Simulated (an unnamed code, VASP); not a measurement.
## LiMg in VASP and in the unnamed code

The input INCAR:

```
SYSTEM = LiMg
PREC     = Accurate       ! precision mode
ENCUT    = 520            ! plane-wave cutoff, eV
EDIFF    = 1E-6           ! SCF threshold, eV
ISMEAR   = 0              ! smearing method
SIGMA    = 0.15           ! smearing width, eV
LREAL    = .FALSE.        ! projectors in reciprocal space
LASPH    = .TRUE.         ! aspherical terms in the spheres
NELM     = 100            ! most SCF steps
ALGO     = Normal         ! electronic algorithm
ISIF     = 2              ! what is computed and relaxed
LWAVE    = .FALSE.        ! write WAVECAR
LCHARG   = .FALSE.        ! write CHGCAR
GGA      = CA             ! functional
NBANDS   = 10             ! bands
```

The input KPOINTS:

```
regular mesh
0
G
  18 18 18
  0 0 0
```

Contents of POSCAR:

```
LiMg
1.0
    1.5457510101      0.8924397618      5.0810520986
   -1.5457510101      0.8924397618      5.0810520986
    0.0000000000     -1.7848795236      5.0810520986
Li Mg
1 1
Direct
    0.0217509676     -0.0811757164      0.0594247487
    0.5000000000      0.5000000000      0.5000000000
```

Input for the unnamed code:

```yaml
crystal:
  lattice:
    - [1.5457510101, 0.8924397618, 5.0810520986]
    - [-1.5457510101, 0.8924397618, 5.0810520986]
    - [0.0, -1.7848795236, 5.0810520986]
  atoms:
    - { symbol: Li, position: [0.0217509676, -0.0811757164, 0.0594247487] }
    - { symbol: Mg, position: [0.5, 0.5, 0.5] }
basis:
  ecutwfc: 420
kpoints:
  mp_grid: { grid: [18, 18, 18] }
hamiltonian:
  xc: lda
scf:
  occupations: { method: gaussian, width: 0.15 }
output:
  forces: true
  stress: true
  eigenvalues: true
```

Change from the starting cell: all Li atoms moved +0.225 Å, as atom 1 along Cartesian [1 -1 0].

Alike in both runs: task single point; functional LDA; k mesh 18 × 18 × 18; occupations gaussian, width 0.15 eV; no spin polarisation.

|  | VASP | unnamed code |
| --- | --- | --- |
| version | VASP 6.6.1 | unnamed code |
| potentials or method | VASP PAW LDA potentials, release 64 (Li_sv, Mg) | scalar-relativistic, plane waves, PAW |
| plane-wave cutoff (eV) | 520 | 420 |
| valence electrons in the cell | 5 | 13 |

VASP gave:

* gap on the k mesh at the Fermi level (eV): none
* rms of the force components (eV/Å): 0.052

Task: What did the unnamed code give for the same quantities?

Result: gap on the k mesh at the Fermi level (eV): none; rms of the force components (eV/Å): 0.053.

Atom by atom the forces differ by 0.002 eV/Å (rms over components). A gap of «none» marks a metal or a gap that the smearing closes. The two sets of potentials don't hold the same shells in valence.
